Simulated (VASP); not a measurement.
# CdSnTe2 (R-3m) in VASP: a series of runs, part 3 of 3

VASP 6.6.1. Earlier steps stand in the parts before.

### 5 Single point, PBEsol

Contents of INCAR:

```
PREC = Accurate
ENCUT = 520
EDIFF = 1E-6
ISMEAR = 0
SIGMA = 0.15
LREAL = False
LASPH = True
NELM = 100
ALGO = Normal
ISIF = 2
LWAVE = False
LCHARG = True
GGA = PS
LELF = True
LVHAR = True
NBANDS = 27
```

Contents of KPOINTS:

```
regular mesh
0
Gamma
  12 12 12
```

Contents of POSCAR:

```
CdSnTe2
1.0
    2.2318230500      1.2885436387      6.7061819007
   -2.2318230500      1.2885436387      6.7061819007
    0.0000000000     -2.5770872774      6.7061819006
Cd Sn Te
1 1 2
Direct
    0.0000000000      0.0000000000      0.0000000000
    0.5000000000      0.5000000000      0.5000000000
    0.7420952549      0.7420952549      0.7420952549
    0.2579047451      0.2579047451      0.2579047451
```

Potentials or basis: VASP PAW PBE potentials, release 64 (Cd, Sn_d, Te).

On the command line:

```
> cat potpaw_PBE.64/Cd/POTCAR potpaw_PBE.64/Sn_d/POTCAR potpaw_PBE.64/Te/POTCAR > POTCAR
> mpirun -np 1 vasp_std > vasp.out
```

OUTCAR:

```text
PREC = Accurate
   ENCUT = 520
   EDIFF = 1E-6
   ISMEAR = 0
   LREAL = False
   LASPH = True
   NELM = 100
   ISIF = 2
   GGA = PS

 ion  position               nearest neighbor table
   1  0.000  0.000  0.000-   3 2.99   4 2.99   3 2.99   3 2.99   4 2.99   4 2.99
   2  0.500  0.500  0.500-   4 3.16   3 3.16   4 3.16   4 3.16   3 3.16   3 3.16
   3  0.742  0.742  0.742-   1 2.99   1 2.99   1 2.99   2 3.16   2 3.16   2 3.16
   4  0.258  0.258  0.258-   1 2.99   1 2.99   1 2.99   2 3.16   2 3.16   2 3.16

  LATTYP: Found a trigonal (rhomboedric) cell.
 ALAT       =     7.1843061266
 COS(alpha) =     0.8069899809

  Lattice vectors:

 A1 = (   2.2318230500,   1.2885436387,   6.7061819007)
 A2 = (  -2.2318230500,   1.2885436387,   6.7061819007)
 A3 = (   0.0000000000,  -2.5770872774,   6.7061819006)

Analysis of symmetry for initial positions (statically):
=====================================================================
 Subroutine PRICEL returns:
 Original cell was already a primitive cell.

 Routine SETGRP: Setting up the symmetry group for a
 trigonal (rhombohedral) supercell.

 Subroutine GETGRP returns: Found 12 space group operations
 (whereof 12 operations were pure point group operations)
 out of a pool of 12 trial point group operations.

The static configuration has the point symmetry D_3d.

Analysis of symmetry for dynamics (positions and initial velocities):
=====================================================================
 Subroutine PRICEL returns:
 Original cell was already a primitive cell.

 Routine SETGRP: Setting up the symmetry group for a
 trigonal (rhombohedral) supercell.

 Subroutine GETGRP returns: Found 12 space group operations
 (whereof 12 operations were pure point group operations)
 out of a pool of 12 trial point group operations.

The dynamic configuration has the point symmetry D_3d.

 Subroutine INISYM returns: Found 12 space group operations
 (whereof 12 operations are pure point group operations),
 and found     1 'primitive' translations

----------------------------------------------------------------------------------------

                                     Primitive cell

  volume of cell :     115.7139

  direct lattice vectors                    reciprocal lattice vectors
     2.231823050  1.288543639  6.706181901     0.224032098  0.129344992  0.049705382
    -2.231823050  1.288543639  6.706181901    -0.224032098  0.129344992  0.049705382
     0.000000000 -2.577087277  6.706181901     0.000000000 -0.258689984  0.049705382

  length of vectors
     7.184306127  7.184306127  7.184306127     0.263421967  0.263421967  0.263421967

  position of ions in fractional coordinates (direct lattice)
     0.000000000  0.000000000  0.000000000
     0.500000000  0.500000000  0.500000000
     0.742095255  0.742095255  0.742095255
     0.257904745  0.257904745  0.257904745

  ion indices of the primitive-cell ions
   primitive index   ion index
                 1           1
                 2           2
                 3           3
                 4           4

----------------------------------------------------------------------------------------

 KPOINTS: regular mesh

Automatic generation of k-mesh.
 Grid dimensions read from file:
 generate k-points for:   12   12   12

 Generating k-lattice:

  Cartesian coordinates                     Fractional coordinates (reciprocal lattice)
     0.018669341  0.010778749  0.004142115     0.083333333 -0.000000000 -0.000000000
    -0.018669341  0.010778749  0.004142115    -0.000000000  0.083333333 -0.000000000
     0.000000000 -0.021557499  0.004142115    -0.000000000 -0.000000000  0.083333333

  Length of vectors
     0.021951831  0.021951831  0.021951831

  Shift w.r.t. Gamma in fractional coordinates (k-lattice)
     0.000000000  0.000000000  0.000000000

 Subroutine IBZKPT returns following result:
 ===========================================

 Found    189 irreducible k-points:

 Following reciprocal coordinates:
            Coordinates               Weight
  0.000000  0.000000  0.000000      1.000000
  0.083333  0.000000 -0.000000      6.000000
  0.166667 -0.000000 -0.000000      6.000000
  0.250000  0.000000 -0.000000      6.000000
  0.333333  0.000000 -0.000000      6.000000
  0.416667 -0.000000 -0.000000      6.000000
[... 16 lines left out ...]
  0.500000  0.166667 -0.000000     12.000000
 -0.416667  0.166667  0.000000     12.000000
 [... further k-points ...]
   k-points           NKPTS =    189   k-points in BZ     NKDIM =    189   number of bands    NBANDS=     27
   number of dos      NEDOS =    301   number of ions     NIONS =      4
   total plane-waves  NPLWV = 157464
   dimension x,y,z NGX =    54 NGY =   54 NGZ =   54
   dimension x,y,z NGXF=   108 NGYF=  108 NGZF=  108
   ions per type =               1   1   2
   NGX,Y,Z   is equivalent  to a cutoff of  12.50, 12.50, 12.50 a.u.
   NGXF,Y,Z  is equivalent  to a cutoff of  24.99, 24.99, 24.99 a.u.
 SYSTEM =  unknown system
   PREC   = accura    normal or accurate (medium, high low for compatibility)
   ISTART =      0    job   : 0-new  1-cont  2-samecut
   ICHARG =      2    charge: 1-file 2-atom 10-const
   ISPIN  =      1    spin polarized calculation?
   LNONCOLLINEAR =      F non collinear calculations
   LSORBIT =      F    spin-orbit coupling
   LASPH  =      T    aspherical Exc in radial PAW
   ENCUT  =  520.0 eV  38.22 Ry    6.18 a.u.  13.36 13.36 13.36*2*pi/ulx,y,z
   NELM   =    100;   NELMIN=  2; NELMDL= -5     # of ELM steps
   EDIFF  = 0.1E-05   stopping-criterion for ELM
   LREAL  =      F    real-space projection
   EDIFFG = 0.1E-04   stopping-criterion for IOM
   NSW    =      0    number of steps for IOM
   IBRION =     -1    ionic relax: 0-MD 1-quasi-New 2-CG
   NFREE  =      0    steps in history (QN), initial steepest desc. (CG)
   ISIF   =      2    stress and relaxation
   ISYM   =      2    0-nonsym 1-usesym 2-fastsym
   POTIM  = 0.5000    time-step for ionic-motion
   TEBEG  =    0.0;   TEEND  =   0.0 temperature during run
   PSTRESS=    0.0 pullay stress
   NELECT =      38.0000    total number of electrons
   NUPDOWN=      -1.0000    fix difference up-down
   EMIN   =  10.00;   EMAX   =-10.00  energy-range for DOS
   EFERMI =   0.00;   METHOD = LEGACY
   ISMEAR =     0;   SIGMA  =   0.15  broadening in eV -4-tet -1-fermi 0-gaus
   EFERMI_NEDOS =   21; number of points for ismear=-14 and -15
   IALGO  =     38    algorithm
   IMIX   =      4    mixing-type and parameters
     AMIX     =   0.40;   BMIX     =  1.00
     AMIX_MAG =   1.60;   BMIX_MAG =  1.00
  volume/ion in A,a.u.               =      28.93       195.22
  Fermi-wavevector in a.u.,A,eV,Ry     =   1.129469  2.134386 17.356947  1.275700
  Thomas-Fermi vector in A             =   2.266162
   LORBIT       =      0    0 simple, 1 ext, 2 COOP (PROOUT), +10 PAW based schemes
   GGA     = PS    functional components
   LHFCALC =     F    Hartree Fock is set to
   AEXX    =    0.0000 exact exchange contribution
   IVDW    =     0    specifies the selected vdW correction
   LEPSILON=     F    determine dielectric tensor
   LRPA    =     F    only Hartree local field effects (RPA)
 non-spin polarized calculation
 Gauss-broadening in eV      SIGMA  =   0.15
  energy-cutoff  :      520.00
  volume of cell :      115.71
 maximum number of plane-waves:      3145
 NGX is ok and might be reduce to    54
   NGX = 27   NGY = 27   NGZ = 27

 number of electron      38.0000003 magnetization

 Free energy of the ion-electron system (eV)
  ---------------------------------------------------
  ext. energy  EPLUGINS =         0.00000000
  ---------------------------------------------------
  free energy    TOTEN  =       -13.53417045 eV

  energy without entropy =      -13.52262497  energy(sigma->0) =      -13.52839771

 E-fermi :   5.8074     XC(G=0):  -9.9126

 val. band max:        5.8027320521   @ k =  -0.1667   0.3333   0.0833
 cond. band min:       5.8098055777   @ k =  -0.1667   0.1667   0.0000
 fundamental gap:      0.0070735257
 Fermi energy:         5.8073722277

 k-point     1 :       0.0000    0.0000    0.0000
  band No.  band energies     occupation
      1     -15.7562      2.00000
      2     -15.7562      2.00000
      3     -15.7476      2.00000
      4     -15.7450      2.00000
      5     -15.7450      2.00000
      6      -6.7220      2.00000
[... 709 lines left out ...]
     26      12.3881      0.00000
     27      13.1308      0.00000

 [... further k-points ...]

------------------------ aborting loop because EDIFF is reached ----------------------------------------

  FORCE on cell =-STRESS in cart. coord.  units (eV):
  Direction    XX          YY          ZZ          XY          YZ          ZX
  --------------------------------------------------------------------------------------
  -------------------------------------------------------------------------------------
  Total       -0.3120028     -0.3120028      0.8042861      0.0000000     -0.0000000      0.0000000
  in kB       -4.3199984     -4.3199984     11.1361649      0.0000000     -0.0000000      0.0000000
  external PRESSURE =       0.8320560 kB  Pullay stress =       0.0000000 kB

 VOLUME and BASIS-vectors are now :
 -----------------------------------------------------------------------------
  energy-cutoff  :      520.00
  volume of cell :      115.71
      direct lattice vectors                 reciprocal lattice vectors
     2.231823050  1.288543639  6.706181901     0.224032098  0.129344992  0.049705382
    -2.231823050  1.288543639  6.706181901    -0.224032098  0.129344992  0.049705382
     0.000000000 -2.577087277  6.706181901     0.000000000 -0.258689984  0.049705382

 POSITION                                       TOTAL-FORCE (eV/Angst)
 -----------------------------------------------------------------------------------
      0.00000      0.00000      0.00000         0.000000      0.000000      0.000000
      0.00000      0.00000     10.05927         0.000000     -0.000000      0.000000
      0.00000      0.00000     14.92988         0.000000      0.000000      0.436420
      0.00000      0.00000      5.18867         0.000000      0.000000     -0.436420
 -----------------------------------------------------------------------------------
    total drift:                                0.000000     -0.000000      0.000000

  FREE ENERGIE OF THE ION-ELECTRON SYSTEM (eV)
  ---------------------------------------------------
  free  energy   TOTEN  =       -13.5341704507 eV

  energy  without entropy=      -13.5226249679  energy(sigma->0) =      -13.52839771
```

OSZICAR:

```text
N       E                     dE             d eps       ncg     rms          rms(c)
DAV:   1     0.304122658540E+03    0.30412E+03   -0.17703E+04 10493   0.153E+03
DAV:   2     0.179794422514E+02   -0.28614E+03   -0.27654E+03 10421   0.410E+02
DAV:   3    -0.127752111951E+02   -0.30755E+02   -0.30242E+02 12394   0.120E+02
DAV:   4    -0.138497521868E+02   -0.10745E+01   -0.10716E+01 11886   0.218E+01
DAV:   5    -0.138803007539E+02   -0.30549E-01   -0.30546E-01 14246   0.407E+00    0.789E+00
DAV:   6    -0.135509827219E+02    0.32932E+00   -0.71867E-01 11322   0.867E+00    0.596E+00
DAV:   7    -0.135362130041E+02    0.14770E-01   -0.23972E-01 12169   0.266E+00    0.193E+00
DAV:   8    -0.135342812504E+02    0.19318E-02   -0.30749E-02 10995   0.159E+00    0.456E-01
DAV:   9    -0.135342128667E+02    0.68384E-04   -0.30257E-03 11628   0.512E-01    0.107E-01
DAV:  10    -0.135341630715E+02    0.49795E-04   -0.44240E-04 11133   0.200E-01    0.327E-02
DAV:  11    -0.135341700052E+02   -0.69336E-05   -0.52940E-05 11551   0.437E-02    0.194E-02
DAV:  12    -0.135341704507E+02   -0.44550E-06   -0.37669E-06 12302   0.112E-02
   1 F= -.13534170E+02 E0= -.13528398E+02  d E =-.115455E-01
```

Wall time 9.3 min (1 thread of Intel Xeon 6975P-C (Granite Rapids), shared host); peak memory 0.85 GiB.

Results:

```
Free energy            : -13.5342 eV
Pressure               : 0.1 GPa
Largest force          : 0.436 eV/Å
Band gap on the k mesh : zero (bands 19 and 20 overlap by 0.79 eV)
```

Forces in eV/Å, atoms in the order of the input:
```
Cd   0.000  0.000  0.000
Sn   0.000  0.000  0.000
Te   0.000  0.000  0.436
Te   0.000  0.000 -0.436
```

Stress tensor (GPa, compression positive):
```
-0.43  0.00  0.00
 0.00 -0.43  0.00
 0.00  0.00  1.11
```

Caveat: semilocal functionals underestimate gaps, and a narrow one can read as zero; the PAW data sets were made with another functional, which shifts forces and pressure a little; spin-orbit coupling is left out, which moves the levels of the heavy elements.

### 6 Overview

```tsv
cell	gap on the mesh (eV)	pressure (GPa)	largest force (eV/Å)
a = 7.184 Å, angles 36.2°, 4 atoms, atomic positions A	none	-0.1	0.03
a = 7.452 Å, angles 34.1°, 4 atoms, atomic positions B	none	0.3	0.45
a = 7.184 Å, angles 36.2°, 4 atoms, atomic positions C	none	0.0	0.36
a = 7.184 Å, angles 36.2°, 4 atoms, atomic positions B	none	0.1	0.44
```

Alike in all rows: task single point; level PBEsol; potentials or basis VASP PAW PBE potentials, release 64 (Cd, Sn_d, Te); no spin polarisation; k mesh 12 × 12 × 12; cutoff (eV) 520; smearing gaussian 0.15 eV.

Caveats: the PAW data sets were made with another functional, which shifts forces and pressure a little; spin-orbit coupling is left out, which moves the levels of the heavy elements; semilocal functionals underestimate gaps, and a narrow one can read as zero (at least some runs).

Absolute energies hang on the potentials; compare differences alone.

The gap in the log of VASP goes by the Fermi energy; the results here count the filled bands.